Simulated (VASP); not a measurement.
# La3Ga in VASP: a series of runs, part 2 of 2

VASP 6.6.1.

## 5. Molecular dynamics, PBEsol

The input, INCAR:

```
SYSTEM = La3Ga
PREC = Normal
ENCUT = 350
EDIFF = 1E-5
ISMEAR = -1
SIGMA = 0.1
LREAL = .FALSE.
LASPH = .TRUE.
NELM = 200
ALGO = Normal
ISIF = 2
LWAVE = .FALSE.
LCHARG = .TRUE.
GGA = PS
IBRION = 0
NSW = 20
POTIM = 1.0
TEBEG = 500.0
TEEND = 500.0
ISYM = 0
NELMIN = 4
RANDOM_SEED = 783 0 0
MDALGO = 3
LANGEVIN_GAMMA = 10 10
GGA_COMPAT = .FALSE.
MAXMIX = 40
LMAXMIX = 6
```

The input, KPOINTS:

```
Automatic mesh
0
G
  1 2 2
  0 0 0
```

The input, POSCAR:

```
La3Ga
1.0
    9.8613651400      0.0000000000      0.0000000000
    0.0000000000      4.9306825700      0.0000000000
    0.0000000000      0.0000000000      4.9306825700
La Ga
6 2
Direct
    0.0000000000      0.5000000000      0.5000000000
    0.2500000000      0.5000000000      0.0000000000
    0.2500000000      0.0000000000      0.5000000000
    0.5000000000      0.5000000000      0.5000000000
    0.7500000000      0.5000000000      0.0000000000
    0.7500000000      0.0000000000      0.5000000000
    0.0000000000      0.0000000000      0.0000000000
    0.5000000000      0.0000000000      0.0000000000
```

Potentials or basis: VASP PAW PBE potentials, release 64 (La, Ga_d).

Launch:

```sh
cat potpaw_PBE.64/La/POTCAR potpaw_PBE.64/Ga_d/POTCAR > POTCAR
mpirun -np 1 vasp_std > vasp.out
```

OUTCAR:

```text
SYSTEM = La3Ga
   PREC = Normal
   ENCUT = 350
   EDIFF = 1E-5
   ISMEAR = -1
   LREAL = .FALSE.
   LASPH = .TRUE.
   NELM = 200
   ISIF = 2
   GGA = PS
   IBRION = 0
   NSW = 20
   POTIM = 1.0
   TEBEG = 500.0
   ISYM = 0
   NELMIN = 4

 ion  position               nearest neighbor table
   1  0.000  0.500  0.500-   2 3.49   3 3.49   5 3.49   6 3.49   2 3.49   5 3.49   3 3.49   6 3.49

   2  0.250  0.500  0.000-   1 3.49   3 3.49   4 3.49   1 3.49   3 3.49   4 3.49   3 3.49   3 3.49

   3  0.250  0.000  0.500-   1 3.49   2 3.49   4 3.49   2 3.49   1 3.49   2 3.49   4 3.49   2 3.49

   4  0.500  0.500  0.500-   2 3.49   3 3.49   5 3.49   6 3.49   2 3.49   5 3.49   3 3.49   6 3.49

   5  0.750  0.500  0.000-   1 3.49   4 3.49   6 3.49   1 3.49   4 3.49   6 3.49   6 3.49   6 3.49

   6  0.750  0.000  0.500-   1 3.49   4 3.49   5 3.49   5 3.49   1 3.49   4 3.49   5 3.49   5 3.49

   7  0.000  0.000  0.000-
   8  0.500  0.000  0.000-

IMPORTANT INFORMATION: All symmetrisations will be switched off!
NOSYMM: (Re-)initialisation of all symmetry stuff for point group C_1.

----------------------------------------------------------------------------------------

                                     Primitive cell

  volume of cell :     239.7459
[... 136 lines left out ...]
  Total       -5.5986736     -5.5981090     -5.5987110      0.0007062     -0.0002117      0.0000556
  in kB      -37.4149015    -37.4111281    -37.4151509      0.0047197     -0.0014147      0.0003718
  external PRESSURE =     -37.4137268 kB  Pullay stress =       0.0000000 kB
[... 133 lines left out ...]
  ENERGY OF THE ELECTRON-ION-THERMOSTAT SYSTEM (eV)
  ---------------------------------------------------
% ion-electron   TOTEN  =       -41.313832  see above
  kinetic energy EKIN   =         0.564112
  kin. lattice  EKIN_LAT=         0.000000  (temperature  545.52 K)
  nose potential ES     =         0.000000
  nose kinetic   EPS    =         0.000000
  ---------------------------------------------------
  total energy   ETOTAL =       -40.749720 eV

[... ionic steps 4 to 17 ...]

--------------------------------------- Ionic step       18  -------------------------------------------

 number of electron      91.9999973 magnetization

------------------------ aborting loop because EDIFF is reached ----------------------------------------
[... 99 lines left out ...]
--------------------------------------- Ionic step       20  -------------------------------------------

 number of electron      91.9999979 magnetization

 Free energy of the ion-electron system (eV)
  ---------------------------------------------------
  ext. energy  EPLUGINS =         0.00000000
  ---------------------------------------------------
  free energy    TOTEN  =       -41.28977557 eV

  energy without entropy =      -41.02883962  energy(sigma->0) =      -41.15930759

 E-fermi :   8.2375     XC(G=0): -10.2427

 val. band max:        8.0056313368   @ k =   0.0000   0.0000   0.5000
 cond. band min:       8.2986331620   @ k =   0.0000   0.5000   0.5000
 fundamental gap:      0.2930018252
 Fermi energy:         8.2374581232

 k-point     1 :       0.0000    0.0000    0.0000
  band No.  band energies     occupation
      1     -24.6790      2.00000
      2     -24.5345      2.00000
      3     -24.3931      2.00000
      4     -24.2374      2.00000
      5     -24.2342      2.00000
      6     -24.2288      2.00000
[... 262 lines left out ...]
  ENERGY OF THE ELECTRON-ION-THERMOSTAT SYSTEM (eV)
  ---------------------------------------------------
% ion-electron   TOTEN  =       -41.289776  see above
  kinetic energy EKIN   =         0.463405
  kin. lattice  EKIN_LAT=         0.000000  (temperature  448.13 K)
  nose potential ES     =         0.000000
  nose kinetic   EPS    =         0.000000
  ---------------------------------------------------
  total energy   ETOTAL =       -40.826371 eV
```

It took 3.5 min on 1 thread of Intel Xeon 6975P-C (Granite Rapids), shared host; peak memory 0.22 GiB.

Step by step:
```tsv
step	potential energy change (eV)	largest force (eV/Å)	pressure (GPa)	volume (Å³)	temperature (K)
1	0.0000	0.0007	-3.74	239.75	510
2	0.0001	0.0140	-3.74	239.75	547
3	0.0003	0.0263	-3.74	239.75	546
4	0.0006	0.0415	-3.74	239.75	527
5	0.0010	0.0527	-3.75	239.75	533
6	0.0016	0.0645	-3.73	239.75	516
7	0.0021	0.0731	-3.77	239.75	477
8	0.0028	0.0882	-3.72	239.75	453
9	0.0037	0.1009	-3.75	239.75	464
10	0.0048	0.1154	-3.72	239.75	508
11	0.0061	0.1362	-3.74	239.75	558
12	0.0077	0.1494	-3.75	239.75	595
13	0.0094	0.1620	-3.73	239.75	596
14	0.0113	0.1860	-3.72	239.75	574
15	0.0133	0.2031	-3.73	239.75	570
16	0.0153	0.2134	-3.73	239.75	568
17	0.0176	0.2240	-3.71	239.75	522
18	0.0196	0.2471	-3.70	239.75	474
19	0.0219	0.2570	-3.71	239.75	460
20	0.0243	0.2632	-3.69	239.75	448
```

Caveat: the k points lie up to 0.64 Å⁻¹ apart; the cutoff is under 1.25 times the usual one of these potentials, so pressure, stress and relaxed cells hold a basis-set (Pulay) error; the PAW data sets were made with another functional, which shifts forces and pressure a little; spin-orbit coupling is left out, which moves the levels of the heavy elements.

## 6. Overview

| task | cell | cutoff (eV) | gap on the mesh (eV) | pressure (GPa) | largest force (eV/Å) |
| --- | --- | --- | --- | --- | --- |
| single point | as given, atomic positions A | 400 | none | -3.7 | 0.09 |
| single point | as given, atomic positions B | 400 | none | -3.7 | 0.20 |
| single point | as given, atomic positions C | 400 | none | -3.7 | 0.28 |
| molecular dynamics | as given, atomic positions D | 350 | - | - | - |

Alike in all rows: level PBEsol; potentials or basis VASP PAW PBE potentials, release 64 (La, Ga_d); no spin polarisation; k mesh 1 × 2 × 2; smearing fermi-dirac 0.1 eV.

Caveats: all runs use coarse meshes; the PAW data sets were made with another functional, which shifts forces and pressure a little; spin-orbit coupling is left out, which moves the levels of the heavy elements; the cutoff is under 1.25 times the usual one of these potentials, so pressure, stress and relaxed cells hold a basis-set (Pulay) error (at least some runs).

Total energies depend on the potentials used, so only differences within one code and one set of settings carry meaning.
